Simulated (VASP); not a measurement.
# TaAl3 (I4/mmm) in VASP: further runs

Runs on TaAl3. Level: PBEsol. Tasks: single point.

Program: VASP 6.6.1. These are calculated values, not measurements. Logs are shortened: lines on timing, memory, paths and dates and some standing lists are left out, and cuts for length are marked.

## Step 1: The cell of the first run

It takes space group I4/mmm (No. 139, tetragonal). Conventional cell: a = 3.471 Å, b = 3.471 Å, c = 8.695 Å, α = 90.00°, β = 90.00°, γ = 90.00°. Ta (site symmetry 4/mmm) has 12 Al at 2.45 to 2.78 Å within 3.2 Å. Al (site symmetry 4/mmm) has 4 Ta at 2.45 Å and 8 Al at 2.78 Å within 3.2 Å. Al (site symmetry -4m2) has 8 Al at 2.45 to 2.78 Å and 4 Ta at 2.78 Å within 3.2 Å.

## Step 2: Single point, PBEsol (13.09 Å³/atom)

Contents of INCAR:

```
SYSTEM = TaAl3
ALGO = Fast ; EDIFF = 1E-6
ENCUT = 520 ; GGA = PS
ISIF = 2 ; ISMEAR = 0
LASPH = .True. ; LCHARG = .False.
LREAL = .False. ; LWAVE = .False.
NBANDS = 18 ; NELM = 60
PREC = Accurate ; SIGMA = 0.15
```

Contents of KPOINTS:

```
k-points
0
Gamma
  16 16 16
  0 0 0
```

Contents of POSCAR:

```
TaAl3
1.0
   -1.7353089497      1.7353089497      4.3472959807
    1.7353089497     -1.7353089497      4.3472959807
    1.7353089497      1.7353089497     -4.3472959807
Ta Al
1 3
Direct
    0.5000000000      0.5000000000      0.0000000000
    0.0000000000      0.0000000000      0.0000000000
    0.7500000000      0.2500000000      0.5000000000
    0.2500000000      0.7500000000      0.5000000000
```

Potentials or basis: VASP PAW PBE potentials, release 64 (Ta_pv, Al).

On the command line:

```console
$ cat potpaw_PBE.64/Ta_pv/POTCAR potpaw_PBE.64/Al/POTCAR > POTCAR
$ mpirun -np 1 vasp_std > vasp.out
```

OUTCAR:

```text
SYSTEM = TaAl3
   EDIFF = 1E-6
   ENCUT = 520
   GGA = PS
   ISIF = 2
   ISMEAR = 0
   LASPH = .True.
   LREAL = .False.
   NELM = 60
   PREC = Accurate

 ion  position               nearest neighbor table
   1  0.500  0.500  0.000-   2 2.45   2 2.45   2 2.45   2 2.45   4 2.78   3 2.78   4 2.78   3 2.78
                             4 2.78   4 2.78   3 2.78   3 2.78
   2  0.000  0.000  0.000-   1 2.45   1 2.45   1 2.45   1 2.45   4 2.78   3 2.78   4 2.78   4 2.78
                             3 2.78   3 2.78   4 2.78   3 2.78
   3  0.750  0.250  0.500-   4 2.45   4 2.45   4 2.45   4 2.45   2 2.78   1 2.78   2 2.78   2 2.78
                             1 2.78   1 2.78   2 2.78   1 2.78
   4  0.250  0.750  0.500-   3 2.45   3 2.45   3 2.45   3 2.45   2 2.78   1 2.78   2 2.78   1 2.78
                             2 2.78   2 2.78   1 2.78   1 2.78

  LATTYP: Found a body centered tetragonal cell.
 ALAT       =     3.4706178994
 C/A-ratio  =     2.5051999999

  Lattice vectors:

 A1 = (  -1.7353089497,   1.7353089497,   4.3472959807)
 A2 = (   1.7353089497,  -1.7353089497,   4.3472959807)
 A3 = (   1.7353089497,   1.7353089497,  -4.3472959807)

Analysis of symmetry for initial positions (statically):
=====================================================================
 Subroutine PRICEL returns:
 Original cell was already a primitive cell.

 Routine SETGRP: Setting up the symmetry group for a
 body centered tetragonal supercell.

 Subroutine GETGRP returns: Found 16 space group operations
 (whereof 16 operations were pure point group operations)
 out of a pool of 16 trial point group operations.

The static configuration has the point symmetry D_4h.

Analysis of symmetry for dynamics (positions and initial velocities):
=====================================================================
 Subroutine PRICEL returns:
 Original cell was already a primitive cell.

 Routine SETGRP: Setting up the symmetry group for a
 body centered tetragonal supercell.

 Subroutine GETGRP returns: Found 16 space group operations
 (whereof 16 operations were pure point group operations)
 out of a pool of 16 trial point group operations.

The dynamic configuration has the point symmetry D_4h.

 Subroutine INISYM returns: Found 16 space group operations
 (whereof 16 operations are pure point group operations),
 and found     1 'primitive' translations

----------------------------------------------------------------------------------------

                                     Primitive cell

  volume of cell :      52.3640

  direct lattice vectors                    reciprocal lattice vectors
    -1.735308950  1.735308950  4.347295981     0.000000000  0.288133130  0.115014023
     1.735308950 -1.735308950  4.347295981     0.288133130  0.000000000  0.115014023
     1.735308950  1.735308950 -4.347295981     0.288133130  0.288133130  0.000000000

  length of vectors
     4.992151505  4.992151505  4.992151505     0.310240111  0.310240111  0.407481781

  position of ions in fractional coordinates (direct lattice)
     0.500000000  0.500000000  0.000000000
     0.000000000  0.000000000  0.000000000
     0.750000000  0.250000000  0.500000000
     0.250000000  0.750000000  0.500000000

  ion indices of the primitive-cell ions
   primitive index   ion index
                 1           1
                 2           2
                 3           3
                 4           4

----------------------------------------------------------------------------------------

 KPOINTS: k-points

Automatic generation of k-mesh.
 Grid dimensions read from file:
 generate k-points for:   16   16   16

 Generating k-lattice:

  Cartesian coordinates                     Fractional coordinates (reciprocal lattice)
     0.000000000  0.018008321  0.007188376     0.062500000  0.000000000  0.000000000
     0.018008321  0.000000000  0.007188376     0.000000000  0.062500000  0.000000000
     0.018008321  0.018008321  0.000000000     0.000000000  0.000000000  0.062500000

  Length of vectors
     0.019390007  0.019390007  0.025467611

  Shift w.r.t. Gamma in fractional coordinates (k-lattice)
     0.000000000  0.000000000  0.000000000

 Subroutine IBZKPT returns following result:
 ===========================================

 Found    349 irreducible k-points:

 Following reciprocal coordinates:
            Coordinates               Weight
  0.000000  0.000000  0.000000      1.000000
  0.062500  0.000000  0.000000      8.000000
  0.125000  0.000000  0.000000      8.000000
  0.187500  0.000000  0.000000      8.000000
  0.250000  0.000000  0.000000      8.000000
  0.312500  0.000000  0.000000      8.000000
[... 16 lines left out ...]
 -0.125000  0.062500  0.000000     16.000000
 -0.062500  0.062500  0.000000      4.000000
 [... further k-points ...]
   k-points           NKPTS =    349   k-points in BZ     NKDIM =    349   number of bands    NBANDS=     18
   number of dos      NEDOS =    301   number of ions     NIONS =      4
   total plane-waves  NPLWV =  64000
   dimension x,y,z NGX =    40 NGY =   40 NGZ =   40
   dimension x,y,z NGXF=    80 NGYF=   80 NGZF=   80
   ions per type =               1   3
   NGX,Y,Z   is equivalent  to a cutoff of  13.32, 13.32, 13.32 a.u.
   NGXF,Y,Z  is equivalent  to a cutoff of  26.64, 26.64, 26.64 a.u.
 SYSTEM =  TaAl3
   PREC   = accura    normal or accurate (medium, high low for compatibility)
   ISTART =      0    job   : 0-new  1-cont  2-samecut
   ICHARG =      2    charge: 1-file 2-atom 10-const
   ISPIN  =      1    spin polarized calculation?
   LNONCOLLINEAR =      F non collinear calculations
   LSORBIT =      F    spin-orbit coupling
   LASPH  =      T    aspherical Exc in radial PAW
   ENCUT  =  520.0 eV  38.22 Ry    6.18 a.u.   9.28  9.28  9.28*2*pi/ulx,y,z
   NELM   =     60;   NELMIN=  2; NELMDL= -5     # of ELM steps
   EDIFF  = 0.1E-05   stopping-criterion for ELM
   LREAL  =      F    real-space projection
   EDIFFG = 0.1E-04   stopping-criterion for IOM
   NSW    =      0    number of steps for IOM
   IBRION =     -1    ionic relax: 0-MD 1-quasi-New 2-CG
   NFREE  =      0    steps in history (QN), initial steepest desc. (CG)
   ISIF   =      2    stress and relaxation
   ISYM   =      2    0-nonsym 1-usesym 2-fastsym
   POTIM  = 0.5000    time-step for ionic-motion
   TEBEG  =    0.0;   TEEND  =   0.0 temperature during run
   PSTRESS=    0.0 pullay stress
   NELECT =      20.0000    total number of electrons
   NUPDOWN=      -1.0000    fix difference up-down
   EMIN   =  10.00;   EMAX   =-10.00  energy-range for DOS
   EFERMI =   0.00;   METHOD = LEGACY
   ISMEAR =     0;   SIGMA  =   0.15  broadening in eV -4-tet -1-fermi 0-gaus
   EFERMI_NEDOS =   21; number of points for ismear=-14 and -15
   IALGO  =     68    algorithm
   IMIX   =      4    mixing-type and parameters
     AMIX     =   0.40;   BMIX     =  1.00
     AMIX_MAG =   1.60;   BMIX_MAG =  1.00
  volume/ion in A,a.u.               =      13.09        88.34
  Fermi-wavevector in a.u.,A,eV,Ry     =   1.187792  2.244602 19.195792  1.410851
  Thomas-Fermi vector in A             =   2.323936
   LORBIT       =      0    0 simple, 1 ext, 2 COOP (PROOUT), +10 PAW based schemes
   GGA     = PS    functional components
   LHFCALC =     F    Hartree Fock is set to
   AEXX    =    0.0000 exact exchange contribution
   IVDW    =     0    specifies the selected vdW correction
   LEPSILON=     F    determine dielectric tensor
   LRPA    =     F    only Hartree local field effects (RPA)
 non-spin polarized calculation
 RMM-DIIS sequential band-by-band and
 Gauss-broadening in eV      SIGMA  =   0.15
  energy-cutoff  :      520.00
  volume of cell :       52.36
 maximum number of plane-waves:      1440
 NGX is ok and might be reduce to    40
   NGX = 19   NGY = 19   NGZ = 19

 number of electron      20.0000000 magnetization

 Free energy of the ion-electron system (eV)
  ---------------------------------------------------
  ext. energy  EPLUGINS =         0.00000000
  ---------------------------------------------------
  free energy    TOTEN  =       -24.53478612 eV

  energy without entropy =      -24.52604600  energy(sigma->0) =      -24.53041606

 E-fermi :  10.0538     XC(G=0): -11.9978

 val. band max:       10.0487300146   @ k =  -0.1875   0.4375   0.1875
 cond. band min:      10.0636913477   @ k =  -0.2500   0.4375   0.2500
 fundamental gap:      0.0149613331
 Fermi energy:        10.0537702098

 k-point     1 :       0.0000    0.0000    0.0000
  band No.  band energies     occupation
      1     -23.8053      2.00000
      2     -23.8053      2.00000
      3     -23.7301      2.00000
      4      -2.1593      2.00000
      5       4.5002      2.00000
      6       5.7678      2.00000
[... 10 lines left out ...]
     17      15.4142      0.00000
     18      18.5211      0.00000

 k-point     2 :       0.0625    0.0000    0.0000
  band No.  band energies     occupation
      1     -23.8118      2.00000
      2     -23.8050      2.00000
      3     -23.7297      2.00000
      4      -2.0938      2.00000
      5       4.4618      2.00000
      6       5.8054      2.00000
[... 10 lines left out ...]
     17      15.5700      0.00000
     18      18.6837      0.00000

 k-point     3 :       0.1250    0.0000    0.0000
  band No.  band energies     occupation
      1     -23.8303      2.00000
      2     -23.8039      2.00000
      3     -23.7283      2.00000
      4      -1.8990      2.00000
      5       4.3578      2.00000
      6       5.8529      2.00000
[... 10 lines left out ...]
     17      16.0107      0.00000
     18      18.6583      0.00000

 k-point     4 :       0.1875    0.0000    0.0000
  band No.  band energies     occupation
      1     -23.8578      2.00000
      2     -23.8024      2.00000
      3     -23.7262      2.00000
      4      -1.5802      2.00000
      5       4.2017      2.00000
      6       5.6902      2.00000
[... 375 lines left out ...]
      4      -1.5691      2.00000
      5       4.5307      2.00000
      6       5.5819      2.00000
[... 10 lines left out ...]
     17      16.5854      0.00000
     18      17.3681      0.00000

 k-point    23 :      -0.1250    0.0625    0.0000
  band No.  band energies     occupation
      1     -23.8299      2.00000
      2     -23.8102      2.00000
      3     -23.7275      2.00000
      4      -1.8701      2.00000
      5       4.6571      2.00000
      6       5.6231      2.00000
[... 10 lines left out ...]
     17      16.0579      0.00000
     18      18.0669      0.00000

 k-point    24 :      -0.0625    0.0625    0.0000
  band No.  band energies     occupation
      1     -23.8121      2.00000
      2     -23.8108      2.00000
      3     -23.7290      2.00000
      4      -2.0465      2.00000
      5       4.6142      2.00000
      6       5.6669      2.00000
[... 10 lines left out ...]
     17      15.6626      0.00000
     18      18.7158      0.00000

 [... further k-points ...]

------------------------ aborting loop because EDIFF is reached ----------------------------------------

  FORCE on cell =-STRESS in cart. coord.  units (eV):
  Direction    XX          YY          ZZ          XY          YZ          ZX
  --------------------------------------------------------------------------------------
  -------------------------------------------------------------------------------------
  Total       17.4356146     17.4356146      1.8341809      0.0000000      0.0000000      0.0000000
  in kB      533.4761748    533.4761748     56.1202938      0.0000000      0.0000000      0.0000000
  external PRESSURE =     374.3575478 kB  Pullay stress =       0.0000000 kB

 VOLUME and BASIS-vectors are now :
 -----------------------------------------------------------------------------
  energy-cutoff  :      520.00
  volume of cell :       52.36
      direct lattice vectors                 reciprocal lattice vectors
    -1.735308950  1.735308950  4.347295981     0.000000000  0.288133130  0.115014023
     1.735308950 -1.735308950  4.347295981     0.288133130  0.000000000  0.115014023
     1.735308950  1.735308950 -4.347295981     0.288133130  0.288133130  0.000000000

 POSITION                                       TOTAL-FORCE (eV/Angst)
 -----------------------------------------------------------------------------------
      0.00000      0.00000      4.34730         0.000000      0.000000      0.000000
      0.00000      0.00000      0.00000         0.000000      0.000000      0.000000
      0.00000      1.73531      2.17365        -0.000000      0.000000     -0.000000
      1.73531      0.00000      2.17365         0.000000     -0.000000     -0.000000
 -----------------------------------------------------------------------------------
    total drift:                               -0.000000     -0.000000      0.000000

  FREE ENERGIE OF THE ION-ELECTRON SYSTEM (eV)
  ---------------------------------------------------
  free  energy   TOTEN  =       -24.5347861249 eV

  energy  without entropy=      -24.5260459993  energy(sigma->0) =      -24.53041606
```

It took 6.3 min on 1 thread of AMD EPYC 9R14 (Zen 4), shared host; peak memory 0.45 GiB.

Results:

* Free energy: -24.5348 eV
* Pressure: 37.4 GPa
* Band gap on the k mesh: zero (bands 10 and 11 overlap by 1.04 eV)

Caveat: the stress differs along the axes, from 6 to 53 GPa; the PAW data sets were made with another functional, which shifts forces and pressure a little; spin-orbit coupling is left out, which moves the levels of the heavy elements.

## Step 3: Single point, PBEsol (13.09 Å³/atom)

Contents of INCAR:

```
  PREC = Accurate
  ENCUT = 520
  EDIFF = 1E-7
  ISMEAR = 0
  SIGMA = 0.15
  LREAL = F
  LASPH = T
  NELM = 60
  ALGO = Fast
  ISIF = 2
  LWAVE = F
  LCHARG = F
  GGA = PS
  NBANDS = 18
```

Contents of KPOINTS:

```
regular mesh
0
Gamma
  16 16 16
```

Contents of POSCAR:

```
TaAl3
1.0
   -1.8555381583      1.8555381583      3.8021832402
    1.8555381583     -1.8555381583      3.8021832402
    1.8555381583      1.8555381583     -3.8021832402
Ta Al
1 3
Direct
    0.5000000000      0.5000000000      0.0000000000
    0.0000000000      0.0000000000      0.0000000000
    0.7500000000      0.2500000000      0.5000000000
    0.2500000000      0.7500000000      0.5000000000
```

Potentials or basis: VASP PAW PBE potentials, release 64 (Ta_pv, Al).

On the command line:

```console
$ cat potpaw_PBE.64/Ta_pv/POTCAR potpaw_PBE.64/Al/POTCAR > POTCAR
$ mpirun -np 1 vasp_std > vasp.out
```

It took 6.3 min on 1 thread of AMD EPYC 9R14 (Zen 4), shared host; peak memory 0.42 GiB.

Results (log left out):

```yaml
Free_energy: -24.9519 eV
Pressure: 34.9 GPa
Band_gap_on_the_k_mesh: zero (bands 10 and 11 overlap by 0.37 eV)
```

Stress tensor (GPa, compression positive):
```
26.87  0.00  0.00
 0.00 26.87  0.00
 0.00  0.00 51.08
```

Levels at points of the mesh, in eV from the Fermi level:
```csv
k point,band 6,band 7,band 8,band 9,band 10,band 11,band 12,band 13,band 14,band 15
"(0.00, 0.00, 0.00)",-3.54,-2.84,-2.84,-2.51,0.00,1.39,1.39,2.41,2.57,6.02
"(0.50, 0.00, 0.00)",-5.20,-2.78,-2.66,-1.22,-0.49,1.58,1.77,2.47,3.85,5.60
"(0.50, 0.50, 0.00)",-5.85,-4.47,-3.32,-3.19,-2.12,1.33,2.29,3.74,4.10,4.54
"(0.50, 0.50, 0.50)",-4.23,-1.66,-1.66,-1.44,-0.08,-0.08,0.43,3.84,6.41,7.07
```

Caveat: the stress differs along the axes, from 27 to 51 GPa; the PAW data sets were made with another functional, which shifts forces and pressure a little; spin-orbit coupling is left out, which moves the levels of the heavy elements.
